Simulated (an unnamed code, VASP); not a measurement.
# Zn3P2O8 (C2/c) in two plane-wave programs, part 3 of 3

Aim: how closely do two programs agree when they are given the same cell, functional and k mesh? Of the first pair: The structure shown is the start of the unnamed-code relaxation below; VASP solves that cell, so the two are compared at the walk's first step.

VASP 6.6.1 and the unnamed code.

So far. Step 3 (VASP: single point, LDA, start cell, pair 1): The run ends at a pressure of -3.43 GPa, with forces up to 0.41 eV/Å.

## Step 6: VASP: single point, LDA, relaxed cell, pair 2

Level of this step: LDA; plane waves and PAW (Zn, P, O) (VASP).

The same cell, functional (in two slightly different forms), mesh and smearing now go to VASP, with its own data sets.

File INCAR:

```
SYSTEM = Zn3P2O8
PREC = Accurate
ENCUT = 600
EDIFF = 1E-06
NELM = 120
ISMEAR = -1
SIGMA = 0.01
LREAL = .FALSE.
ALGO = Normal
GGA = PW92
NBANDS = 112
LORBIT = 11
LWAVE = .FALSE.
LCHARG = .FALSE.
ISIF = 2
LASPH = .TRUE.
GGA_COMPAT = .FALSE.
EFERMI = MIDGAP
KPAR = 4
```

File POSCAR:

```
Zn3P2O8
1.0
    4.0423219782     -2.8060679348     -0.0167478561
    4.0423219782      2.8060679348     -0.0167478561
   -3.8665166418      0.0000000000     13.8589753091
Zn P O
6 4 16
Direct
    0.1853271580      0.2990336755      0.9307676623
    0.2623435346      0.7376564654      0.7500000000
    0.2990336755      0.1853271580      0.4307676623
    0.7009663245      0.8146728420      0.5692323377
    0.7376564654      0.2623435346      0.2500000000
    0.8146728420      0.7009663245      0.0692323377
    0.0835578897      0.2263167718      0.6298316030
    0.9164421103      0.7736832282      0.3701683970
    0.7736832282      0.9164421103      0.8701683970
    0.2263167718      0.0835578897      0.1298316030
    0.9522053833      0.0204406896      0.1451147681
    0.3731506434      0.1987907098      0.2281080482
    0.4172562364      0.8046670733      0.0760394645
    0.0204406896      0.9522053833      0.6451147681
    0.0477946167      0.9795593104      0.8548852319
    0.1987907098      0.3731506434      0.7281080482
    0.9795593104      0.0477946167      0.3548852319
    0.5827437636      0.1953329267      0.9239605355
    0.8012092902      0.6268493566      0.2718919518
    0.3253022019      0.1152234936      0.5642450059
    0.1953329267      0.5827437636      0.4239605355
    0.6746977981      0.8847765064      0.4357549941
    0.1152234936      0.3253022019      0.0642450059
    0.8046670733      0.4172562364      0.5760394645
    0.8847765064      0.6746977981      0.9357549941
    0.6268493566      0.8012092902      0.7718919518
```

File KPOINTS:

```
Automatic mesh
0
Gamma
6 6 2
0 0 0
```

PAW data sets: Zn, P and O (LDA family, release 64).

Started as:

```bash
mpirun -np 4 vasp_std
```

Output:

```text
[banner, memory and clock lines left out]
running    4 mpi-ranks, on    1 nodes
[...]
[... a notice as in an earlier step ...]

 [... a notice as in an earlier step ...]

 LDA part: xc-table for (Slater(with rela. corr.)+PW92), standard interpolation
 POSCAR, INCAR and KPOINTS ok, starting setup
[...]
entering main loop
       N       E                     dE             d eps       ncg     rms          rms(c)
DAV:   1     0.281968983607E+04    0.28197E+04   -0.93302E+04  5824   0.226E+03
DAV:   2     0.374001863555E+03   -0.24457E+04   -0.23297E+04  6168   0.631E+02
DAV:   3    -0.160569184534E+03   -0.53457E+03   -0.52102E+03  6296   0.266E+02
DAV:   4    -0.201967059627E+03   -0.41398E+02   -0.41084E+02  6880   0.826E+01
[...]
DAV:  15    -0.178816808718E+03   -0.13315E-04   -0.23860E-04  8696   0.892E-02    0.148E-02
DAV:  16    -0.178816808775E+03   -0.56574E-07   -0.23205E-05  6520   0.224E-02    0.100E-02
DAV:  17    -0.178816808230E+03    0.54429E-06   -0.16655E-06  4000   0.192E-02
   1 F= -.17881681E+03 E0= -.17881681E+03  d E =0.000000E+00
```

Hardware: 4 MPI ranks of Intel Xeon Platinum 8488C (Sapphire Rapids), shared host.

From OUTCAR (step 6):

```text
  Total       -0.4827661     -0.3745008     -1.1587196      0.0000000      0.0000000      0.0473650
  in kB       -2.4629717     -1.9106249     -5.9115455      0.0000000      0.0000000      0.2416463
  external PRESSURE =      -3.4283807 kB  Pullay stress =       0.0000000 kB

 POSITION                                       TOTAL-FORCE (eV/Angst)
 -----------------------------------------------------------------------------------
     -1.64089      0.31907     12.89137        -0.000880      0.015844     -0.001977
      1.14243      1.33376     10.37748        -0.000000      0.007059     -0.000000
      0.29237     -0.31907      5.96189        -0.000880     -0.015844     -0.001977
      3.92576      0.31907      7.86359         0.000880      0.015844      0.001977
      3.07569     -1.33376      3.44800        -0.000000     -0.007059     -0.000000
      5.85901     -0.31907      0.93411         0.000880     -0.015844      0.001977
     -1.18264      0.40059      8.72363        -0.024224     -0.003077     -0.003699
      5.40077     -0.40059      5.10185         0.024224      0.003077      0.003699
      3.46751      0.40059     12.03134         0.024224     -0.003077      0.003699
      0.75062     -0.40059      1.79414        -0.024224      0.003077     -0.003699
      3.37066     -2.61460      1.99485         0.145528     -0.058230     -0.025039
      1.42999     -0.48927      3.15177        -0.111777      0.034873     -0.124398
      4.64540      1.08710      1.03336        -0.027189      0.169205      0.072741
      1.43740      2.61460      8.92434         0.145528      0.058230     -0.025039
[...]
-----------------------------------------------------------------------------------
    total drift:                               -0.000000     -0.000000      0.000000

  FREE ENERGIE OF THE ION-ELECTRON SYSTEM (eV)
  ---------------------------------------------------
  free  energy   TOTEN  =      -178.8168082305 eV

  energy  without entropy=     -178.8168082305  energy(sigma->0) =     -178.81680823

[... 1 part as in an earlier step ...]

[... 2 further parts left out ...]
[key lines of the parts left out:]
E-fermi :   2.6178
```

The run ends at a pressure of -0.34 GPa, with forces up to 0.19 eV/Å.

## Step 7: Comparison

What differs besides the data sets and the points named for the pairs above, as far as they apply: the cutoff is 420 eV in the unnamed code and 600 eV in VASP; the unnamed code's pressure holds a Pulay correction, VASP's none. Total energies have different zeros and are not compared.

Both answers:

| quantity | unnamed code | VASP | difference |
| --- | --- | --- | --- |
| pressure (GPa) | 0.00 | -0.34 | +0.34 |
| gap on the k mesh (eV) | 3.693 | 3.705 | -0.011 |

Forces on 7 of the 26 atoms, those with the largest forces and the largest differences (eV/Å; atoms numbered as in POSCAR):

| atom | unnamed code x, y, z | VASP x, y, z |
| --- | --- | --- |
| O13 | 0.000, -0.002, -0.002 | -0.027, 0.169, 0.073 |
| O18 | 0.000, 0.002, 0.002 | 0.027, -0.169, -0.073 |
| O20 | 0.001, -0.001, -0.001 | -0.084, 0.122, 0.102 |
| O21 | 0.000, -0.002, 0.002 | 0.027, 0.169, -0.073 |
| O23 | 0.001, 0.001, -0.001 | -0.084, -0.122, 0.102 |
| O24 | 0.000, 0.002, -0.002 | -0.027, -0.169, 0.073 |
| O25 | -0.001, -0.001, 0.001 | 0.084, 0.122, -0.102 |

The forces differ by 80 meV/Å r.m.s., where the r.m.s. force is 0.001 eV/Å in the unnamed code and 0.079 eV/Å in VASP: the atoms lie near their places of rest in the unnamed code, so a percentage would say little (all taken over all components). A gap on the mesh is an upper bound, since the band edges may lie between its points.

## Step 8: Results

- r.m.s. force difference (single point, LDA, start cell, pair 1): 70 meV/Å
- r.m.s. force difference (single point, LDA, relaxed cell, pair 2): 80 meV/Å

**Reading.** The r.m.s. force difference is 80 meV/Å (single point, LDA, relaxed cell, pair 2), beyond the 12 meV/Å picked in this series as the mark of a large difference. What causes the difference of the single point, LDA, start cell, pair 1 pair stays open here. What causes the difference of the single point, LDA, relaxed cell, pair 2 pair stays open here. How closely two codes agree says nothing of how well the functional describes the real material.

[Lines on the potential files, build, host, timing and source positions are cut from VASP's logs without a mark.]

[Logs are printed without paths, hosts, clocks, repeated set-up lines and the standing remarks that a program may print on its own settings, such as how far it seeks lower states.]

[Hosts, paths, dates, database ids (printed as entryN), source tags and the programs' standing remarks are cut or masked in the printed files.]

[VASP runs that did not converge can be left out without a line of their own.]
